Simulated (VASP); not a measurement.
# HfRhC2 (R-3m) in VASP: further runs

One crystal, HfRhC2, is run at these levels: PBE; tasks: single point.

Program: VASP 6.6.1. These are calculated values, not measurements. Logs are shortened: lines on timing, memory, paths and dates and some standing lists are left out, and cuts for length are marked.

**1. The cell of the first run**

The structure is trigonal, space group R-3m (No. 166). The conventional cell has a = 3.073 Å, b = 3.073 Å, c = 15.090 Å, α = 90.00°, β = 90.00°, γ = 120.00°. Hf (site symmetry -3m) has 6 C at 2.19 Å as nearest neighbours. Around Rh (site symmetry -3m) lie 6 C at 2.16 Å. Around C (site symmetry 3m) lie 3 Rh at 2.16 Å and 3 Hf at 2.19 Å.

The cell comes from a database or a generator and needn't be the stable form of this composition.

**2. Single point, PBE (Nb replaced by Rh, lengths x 0.973, strained and moved within the space group)**

Contents of INCAR:

```
SYSTEM = HfRhC2
PREC = Accurate
ENCUT = 520
EDIFF = 1E-6
ISMEAR = 0
SIGMA = 0.1
LREAL = .False.
LASPH = .True.
NELM = 100
ALGO = Normal
ISIF = 2
LWAVE = .False.
LCHARG = .False.
GGA = PE
NBANDS = 24
```

Contents of KPOINTS:

```
regular mesh
0
Gamma
  6 6 6
  0 0 0
```

Contents of POSCAR:

```
HfRhC2
1.0
    1.5365455717      0.8871249994      5.0300693368
   -1.5365455717      0.8871249994      5.0300693368
    0.0000000000     -1.7742499989      5.0300693368
Hf Rh C
1 1 2
Direct
    0.0000000000      0.0000000000      0.0000000000
    0.5000000000      0.5000000000      0.5000000000
    0.2484053000      0.2484053000      0.2484053000
    0.7515947000      0.7515947000      0.7515947000
```

Potentials or basis: VASP PAW PBE potentials, release 64 (Hf_pv, Rh_pv, C).

Launch:

```bash
$ cat potpaw_PBE.64/Hf_pv/POTCAR potpaw_PBE.64/Rh_pv/POTCAR potpaw_PBE.64/C/POTCAR > POTCAR
$ mpirun -np 1 vasp_std > vasp.out
```

OUTCAR:

```text
SYSTEM = HfRhC2
   PREC = Accurate
   ENCUT = 520
   EDIFF = 1E-6
   ISMEAR = 0
   LREAL = .False.
   LASPH = .True.
   NELM = 100
   ISIF = 2
   GGA = PE

 ion  position               nearest neighbor table
   1  0.000  0.000  0.000-   4 2.19   3 2.19   4 2.19   4 2.19   3 2.19   3 2.19   2 3.08   2 3.08
                             2 3.08   2 3.08   2 3.08   2 3.08
   2  0.500  0.500  0.500-   3 2.16   4 2.16   3 2.16   3 2.16   4 2.16   4 2.16   1 3.08   1 3.08
                             1 3.08   1 3.08   1 3.08   1 3.08
   3  0.248  0.248  0.248-   2 2.16   2 2.16   2 2.16   1 2.19   1 2.19   1 2.19
   4  0.752  0.752  0.752-   2 2.16   2 2.16   2 2.16   1 2.19   1 2.19   1 2.19

  LATTYP: Found a trigonal (rhomboedric) cell.
 ALAT       =     5.3338129506
 COS(alpha) =     0.8340239888

  Lattice vectors:

 A1 = (   1.5365455717,   0.8871249994,   5.0300693368)
 A2 = (  -1.5365455717,   0.8871249994,   5.0300693368)
 A3 = (   0.0000000000,  -1.7742499989,   5.0300693368)

Analysis of symmetry for initial positions (statically):
=====================================================================
 Subroutine PRICEL returns:
 Original cell was already a primitive cell.

 Routine SETGRP: Setting up the symmetry group for a
 trigonal (rhombohedral) supercell.

 Subroutine GETGRP returns: Found 12 space group operations
 (whereof 12 operations were pure point group operations)
 out of a pool of 12 trial point group operations.

The static configuration has the point symmetry D_3d.

Analysis of symmetry for dynamics (positions and initial velocities):
=====================================================================
 Subroutine PRICEL returns:
 Original cell was already a primitive cell.

 Routine SETGRP: Setting up the symmetry group for a
 trigonal (rhombohedral) supercell.

 Subroutine GETGRP returns: Found 12 space group operations
 (whereof 12 operations were pure point group operations)
 out of a pool of 12 trial point group operations.

The dynamic configuration has the point symmetry D_3d.

 Subroutine INISYM returns: Found 12 space group operations
 (whereof 12 operations are pure point group operations),
 and found     1 'primitive' translations

----------------------------------------------------------------------------------------

                                     Primitive cell

  volume of cell :      41.1392

  direct lattice vectors                    reciprocal lattice vectors
[... 86 lines left out ...]
   LNONCOLLINEAR =      F non collinear calculations
   LSORBIT =      F    spin-orbit coupling
   LASPH  =      T    aspherical Exc in radial PAW
   ENCUT  =  520.0 eV  38.22 Ry    6.18 a.u.   9.92  9.92  9.92*2*pi/ulx,y,z
   NELM   =    100;   NELMIN=  2; NELMDL= -5     # of ELM steps
   EDIFF  = 0.1E-05   stopping-criterion for ELM
   LREAL  =      F    real-space projection
   EDIFFG = 0.1E-04   stopping-criterion for IOM
   NSW    =      0    number of steps for IOM
   IBRION =     -1    ionic relax: 0-MD 1-quasi-New 2-CG
   NFREE  =      0    steps in history (QN), initial steepest desc. (CG)
   ISIF   =      2    stress and relaxation
   ISYM   =      2    0-nonsym 1-usesym 2-fastsym
   POTIM  = 0.5000    time-step for ionic-motion
   TEBEG  =    0.0;   TEEND  =   0.0 temperature during run
   PSTRESS=    0.0 pullay stress
   NELECT =      33.0000    total number of electrons
   NUPDOWN=      -1.0000    fix difference up-down
   EMIN   =  10.00;   EMAX   =-10.00  energy-range for DOS
   EFERMI =   0.00;   METHOD = LEGACY
   ISMEAR =     0;   SIGMA  =   0.10  broadening in eV -4-tet -1-fermi 0-gaus
   EFERMI_NEDOS =   21; number of points for ismear=-14 and -15
   IALGO  =     38    algorithm
   IMIX   =      4    mixing-type and parameters
     AMIX     =   0.40;   BMIX     =  1.00
     AMIX_MAG =   1.60;   BMIX_MAG =  1.00
  volume/ion in A,a.u.               =      10.28        69.41
  Fermi-wavevector in a.u.,A,eV,Ry     =   1.521111  2.874483 31.480881  2.313779
  Thomas-Fermi vector in A             =   2.629871
   LORBIT       =      0    0 simple, 1 ext, 2 COOP (PROOUT), +10 PAW based schemes
   GGA     = PE    functional components
   LHFCALC =     F    Hartree Fock is set to
   AEXX    =    0.0000 exact exchange contribution
   IVDW    =     0    specifies the selected vdW correction
   LEPSILON=     F    determine dielectric tensor
   LRPA    =     F    only Hartree local field effects (RPA)
 non-spin polarized calculation
 Gauss-broadening in eV      SIGMA  =   0.10
  energy-cutoff  :      520.00
  volume of cell :       41.14
 maximum number of plane-waves:      1124
   NGX = 19   NGY = 19   NGZ = 19

 number of electron      32.9999997 magnetization

 Free energy of the ion-electron system (eV)
  ---------------------------------------------------
  ext. energy  EPLUGINS =         0.00000000
  ---------------------------------------------------
  free energy    TOTEN  =       -35.11038297 eV

  energy without entropy =      -35.10129726  energy(sigma->0) =      -35.10584012

 E-fermi :   9.6064     XC(G=0): -13.4324

 val. band max:        9.5872533745   @ k =   0.5000   0.3333   0.1667
 cond. band min:       9.6189210086   @ k =   0.5000  -0.0000   0.0000
 fundamental gap:      0.0316676341
 Fermi energy:         9.6064243081

 k-point     1 :       0.0000    0.0000    0.0000
  band No.  band energies     occupation
      1     -37.7284      2.00000
      2     -37.4159      2.00000
      3     -37.4159      2.00000
      4     -20.7579      2.00000
      5     -20.0463      2.00000
      6     -20.0463      2.00000
[... 637 lines left out ...]
     23      18.3901      0.00000
     24      19.5871      0.00000

 [... further k-points ...]
[... 5 lines left out ...]
  --------------------------------------------------------------------------------------
  -------------------------------------------------------------------------------------
  Total       10.4992087     10.4992087      0.9899557      0.0000000     -0.0000000      0.0000000
  in kB      408.8948728    408.8948728     38.5541258      0.0000000     -0.0000000      0.0000000
  external PRESSURE =     285.4479571 kB  Pullay stress =       0.0000000 kB

 VOLUME and BASIS-vectors are now :
 -----------------------------------------------------------------------------
  energy-cutoff  :      520.00
  volume of cell :       41.14
      direct lattice vectors                 reciprocal lattice vectors
     1.536545572  0.887124999  5.030069337     0.325405253  0.187872810  0.066268139
    -1.536545572  0.887124999  5.030069337    -0.325405253  0.187872810  0.066268139
     0.000000000 -1.774249999  5.030069337     0.000000000 -0.375745620  0.066268139

 POSITION                                       TOTAL-FORCE (eV/Angst)
 -----------------------------------------------------------------------------------
      0.00000      0.00000      0.00000         0.000000     -0.000000      0.000000
      0.00000     -0.00000      7.54510        -0.000000     -0.000000      0.000000
      0.00000     -0.00000      3.74849         0.000000      0.000000     -1.495593
      0.00000     -0.00000     11.34172         0.000000     -0.000000      1.495593
 -----------------------------------------------------------------------------------
    total drift:                               -0.000000      0.000000     -0.000000

  FREE ENERGIE OF THE ION-ELECTRON SYSTEM (eV)
  ---------------------------------------------------
  free  energy   TOTEN  =       -35.1103829694 eV

  energy  without entropy=      -35.1012972610  energy(sigma->0) =      -35.10584012
```

stdout:

```text
POSCAR found type information on POSCAR HfRhC
 POSCAR found :  3 types and       4 ions
 scaLAPACK will be used
 LDA part: xc-table for (Slater+PW92), standard interpolation
 POSCAR, INCAR and KPOINTS ok, starting setup
 FFT: planning ... GRIDC
 FFT: planning ... GRID_SOFT
 FFT: planning ... GRID
 WAVECAR not read
 entering main loop
```

Run time: 51 s. Hardware: 1 thread of Intel Xeon 6975P-C (Granite Rapids), shared host; peak memory 0.26 GiB.

Results:

```yaml
Free_energy: -35.1104 eV
Pressure: 28.5 GPa
Largest_force: 1.496 eV/Å
Band_gap_on_the_k_mesh: none (metal or under the smearing width)
```

Forces on the atoms (eV/Å):
```
Hf   0.000  0.000  0.000
Rh   0.000  0.000  0.000
C    0.000  0.000 -1.496
C    0.000  0.000  1.496
```

Caveat: the k mesh is coarse (spacing up to 0.40 Å⁻¹), so the values aren't converged; so large a pressure means that the cell lies far from this level's equilibrium, or that cutoff or potentials fall short; forces of over 1 eV/Å show positions far from the minimum, so gaps and moduli don't describe the material at rest.

(Part 1 of 2 ends here.)
